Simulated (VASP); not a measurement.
# TaRu in VASP: settings compared, part 2 of 2

VASP 6.6.1. The steps go on from the part before.

**3. Work function, PBE**

Input file INCAR:

```
PREC = Accurate
ENCUT = 520
EDIFF = 1E-6
ISMEAR = -1
SIGMA = 0.05
LREAL = F
LASPH = T
NELM = 100
ALGO = Fast
ISIF = 2
LWAVE = F
LCHARG = T
LDIPOL = T
IDIPOL = 3
DIPOL = 0.5 0.5 0.500
GGA = PE
LELF = T
LVHAR = T
LVACPOTAV = T
```

Input file KPOINTS:

```
Automatic mesh
0
Gamma
  6 6 1
```

Input file POSCAR:

```
TaRu
1.0
    3.1870000000      0.0000000000      0.0000000000
    0.0000000000      3.1870000000      0.0000000000
    0.0000000000      0.0000000000     26.1545000000
Ta Ru
4 4
Direct
    0.5000000000      0.5000000000      0.2867575369
    0.5000000000      0.5000000000      0.4086103730
    0.5000000000      0.5000000000      0.5304632090
    0.5000000000      0.5000000000      0.6523160450
    0.0000000000      0.0000000000      0.3476839550
    0.0000000000      0.0000000000      0.4695367910
    0.0000000000      0.0000000000      0.5913896270
    0.0000000000      0.0000000000      0.7132424631
```

Potentials or basis: VASP PAW PBE potentials, release 64 (Ta_pv, Ru_pv).

On the command line:

```sh
$ cat potpaw_PBE.64/Ta_pv/POTCAR potpaw_PBE.64/Ru_pv/POTCAR > POTCAR
$ mpirun -np 1 vasp_std > vasp.out
```

OUTCAR:

```text
PREC = Accurate
   ENCUT = 520
   EDIFF = 1E-6
   ISMEAR = -1
   LREAL = F
   LASPH = T
   NELM = 100
   ISIF = 2
   GGA = PE

 ion  position               nearest neighbor table
   1  0.500  0.500  0.287-   5 2.76   5 2.76   5 2.76   5 2.76   2 3.19
   2  0.500  0.500  0.409-   5 2.76   6 2.76   5 2.76   6 2.76   5 2.76   6 2.76   5 2.76   6 2.76
                             3 3.19   1 3.19
   3  0.500  0.500  0.530-   6 2.76   6 2.76   6 2.76   6 2.76   7 2.76   7 2.76   7 2.76   7 2.76
                             2 3.19   4 3.19
   4  0.500  0.500  0.652-   7 2.76   7 2.76   7 2.76   7 2.76   8 2.76   8 2.76   8 2.76   8 2.76
                             3 3.19
   5  0.000  0.000  0.348-   2 2.76   2 2.76   2 2.76   2 2.76   1 2.76   1 2.76   1 2.76   1 2.76
                             6 3.19
   6  0.000  0.000  0.470-   3 2.76   3 2.76   3 2.76   3 2.76   2 2.76   2 2.76   2 2.76   2 2.76
                             7 3.19   5 3.19
   7  0.000  0.000  0.591-   3 2.76   4 2.76   3 2.76   4 2.76   3 2.76   4 2.76   3 2.76   4 2.76
                             6 3.19   8 3.19
   8  0.000  0.000  0.713-   4 2.76   4 2.76   4 2.76   4 2.76   7 3.19

  LATTYP: Found a simple tetragonal cell.
 ALAT       =     3.1870000000
 C/A-ratio  =     8.2066206464

  Lattice vectors:

 A1 = (   3.1870000000,   0.0000000000,   0.0000000000)
 A2 = (   0.0000000000,   3.1870000000,   0.0000000000)
 A3 = (   0.0000000000,   0.0000000000,  26.1545000000)

Analysis of symmetry for initial positions (statically):
=====================================================================
 Subroutine PRICEL returns:
 Original cell was already a primitive cell.

 Routine SETGRP: Setting up the symmetry group for a
 simple tetragonal supercell.

 Subroutine GETGRP returns: Found  8 space group operations
 (whereof  8 operations were pure point group operations)
 out of a pool of 16 trial point group operations.

The static configuration has the point symmetry C_4v.

Analysis of symmetry for dynamics (positions and initial velocities):
=====================================================================
 Subroutine PRICEL returns:
 Original cell was already a primitive cell.
[... 141 lines left out ...]
 NGX is ok and might be reduce to    24
   NGX = 11   NGY = 11   NGZ = 97

 number of electron     100.0000000 magnetization

 dipolmoment           0.000000      0.000000      0.000938 electrons x Angstroem

 number of electron      99.9999984 magnetization

 dipolmoment           0.000000      0.000000     -0.028246 electrons x Angstroem

 Free energy of the ion-electron system (eV)
  ---------------------------------------------------
  ext. energy  EPLUGINS =         0.00000000
  ---------------------------------------------------
  free energy    TOTEN  =       -82.60293232 eV

  energy without entropy =      -82.51175273  energy(sigma->0) =      -82.55734253

 E-fermi :   2.3297     XC(G=0):  -7.3204

 val. band max:        2.2890701174   @ k =   0.3333   0.0000   0.0000
 cond. band min:       2.3313692724   @ k =   0.5000   0.3333   0.0000
 fundamental gap:      0.0422991550
 Fermi energy:         2.3296977987

 k-point     1 :       0.0000    0.0000    0.0000
  band No.  band energies     occupation
      1     -40.8956      2.00000
      2     -40.8298      2.00000
      3     -40.8060      2.00000
      4     -40.8060      2.00000
      5     -40.7995      2.00000
      6     -40.7799      2.00000
[... 619 lines left out ...]
     59       4.3963      0.00000
     60       4.3963      0.00000

------------------------ aborting loop because EDIFF is reached ----------------------------------------

  FORCE on cell =-STRESS in cart. coord.  units (eV):
  Direction    XX          YY          ZZ          XY          YZ          ZX
  --------------------------------------------------------------------------------------
  -------------------------------------------------------------------------------------
  Total       -9.8220853     -9.8220853     -7.5562919      0.0000000      0.0000000      0.0000000
  in kB      -59.2384567    -59.2384567    -45.5731195      0.0000000      0.0000000      0.0000000
  external PRESSURE =     -54.6833443 kB  Pullay stress =       0.0000000 kB

 VOLUME and BASIS-vectors are now :
 -----------------------------------------------------------------------------
  energy-cutoff  :      520.00
  volume of cell :      265.65
      direct lattice vectors                 reciprocal lattice vectors
     3.187000000  0.000000000  0.000000000     0.313774710  0.000000000  0.000000000
     0.000000000  3.187000000  0.000000000     0.000000000  0.313774710  0.000000000
     0.000000000  0.000000000 26.154500000     0.000000000  0.000000000  0.038234338

 POSITION                                       TOTAL-FORCE (eV/Angst)
 -----------------------------------------------------------------------------------
      1.59350      1.59350      7.50000        -0.000000     -0.000000      0.824938
      1.59350      1.59350     10.68700        -0.000000      0.000000     -0.406462
      1.59350      1.59350     13.87400        -0.000000      0.000000      0.119221
      1.59350      1.59350     17.06100         0.000000     -0.000000      2.715885
      0.00000      0.00000      9.09350        -0.000000     -0.000000     -0.212117
      0.00000      0.00000     12.28050         0.000000     -0.000000     -0.188939
      0.00000      0.00000     15.46750        -0.000000     -0.000000     -0.048054
      0.00000      0.00000     18.65450        -0.000000     -0.000000     -2.804472
 -----------------------------------------------------------------------------------
    total drift:                                0.000000      0.000000     -0.000507

  FREE ENERGIE OF THE ION-ELECTRON SYSTEM (eV)
  ---------------------------------------------------
  free  energy   TOTEN  =       -82.6029323236 eV

  energy  without entropy=      -82.5117527339  energy(sigma->0) =      -82.55734253

 vacuum level on the upper side and lower side of the slab         6.404         6.906
```

OSZICAR:

```text
N       E                     dE             d eps       ncg     rms          rms(c)
DAV:   1     0.104729135055E+04    0.10473E+04   -0.59671E+04  1472   0.159E+03
DAV:   2    -0.465515444694E+02   -0.10938E+04   -0.10689E+04  1328   0.476E+02
DAV:   3    -0.869694576646E+02   -0.40418E+02   -0.39250E+02  1512   0.833E+01
[... 32 lines left out ...]
RMM:  36    -0.826029236544E+02   -0.88181E-05   -0.67681E-06   910   0.365E-03    0.247E-03
RMM:  37    -0.826029284039E+02   -0.47495E-05   -0.33760E-06   790   0.249E-03    0.367E-03
RMM:  38    -0.826029302564E+02   -0.18525E-05   -0.20383E-06   646   0.162E-03    0.173E-03
RMM:  39    -0.826029314436E+02   -0.11872E-05   -0.10669E-06   613   0.139E-03    0.130E-03
RMM:  40    -0.826029323236E+02   -0.87999E-06   -0.81375E-07   628   0.144E-03
   1 F= -.82602932E+02 E0= -.82557343E+02  d E =-.911796E-01
```

Run time: 4.7 min. Hardware: 1 thread of AMD EPYC 9R45 (Zen 5), shared host; peak memory 0.37 GiB.

Results:

```yaml
Free_energy: -82.6029 eV
Largest_force: 2.804 eV/Å
Band_gap_on_the_k_mesh: none (metal or under the smearing width)
Work_function_of_the_upper_face: 4.07 eV
Work_function_of_the_lower_face: 4.58 eV
```

Forces in eV/Å, atoms in the order of the input:
```
Ta   0.000  0.000  0.825
Ta   0.000  0.000 -0.406
Ta   0.000  0.000  0.119
Ta   0.000  0.000  2.716
Ru   0.000  0.000 -0.212
Ru   0.000  0.000 -0.189
Ru   0.000  0.000 -0.048
Ru   0.000  0.000 -2.804
```

Levels at points of the mesh, in eV from the Fermi level:
```csv
k point,band 46,band 47,band 48,band 49,band 50,band 51,band 52,band 53,band 54,band 55
"(0.00, 0.00, 0.00)",-1.49,-1.10,-1.10,-0.82,-0.39,-0.35,-0.10,0.17,0.36,0.36
"(0.50, 0.00, 0.00)",-1.09,-0.90,-0.63,-0.43,-0.38,-0.04,0.02,0.35,0.61,0.61
"(0.50, 0.50, 0.00)",-0.37,-0.32,-0.28,-0.16,-0.12,0.09,0.20,0.36,0.82,1.67
```
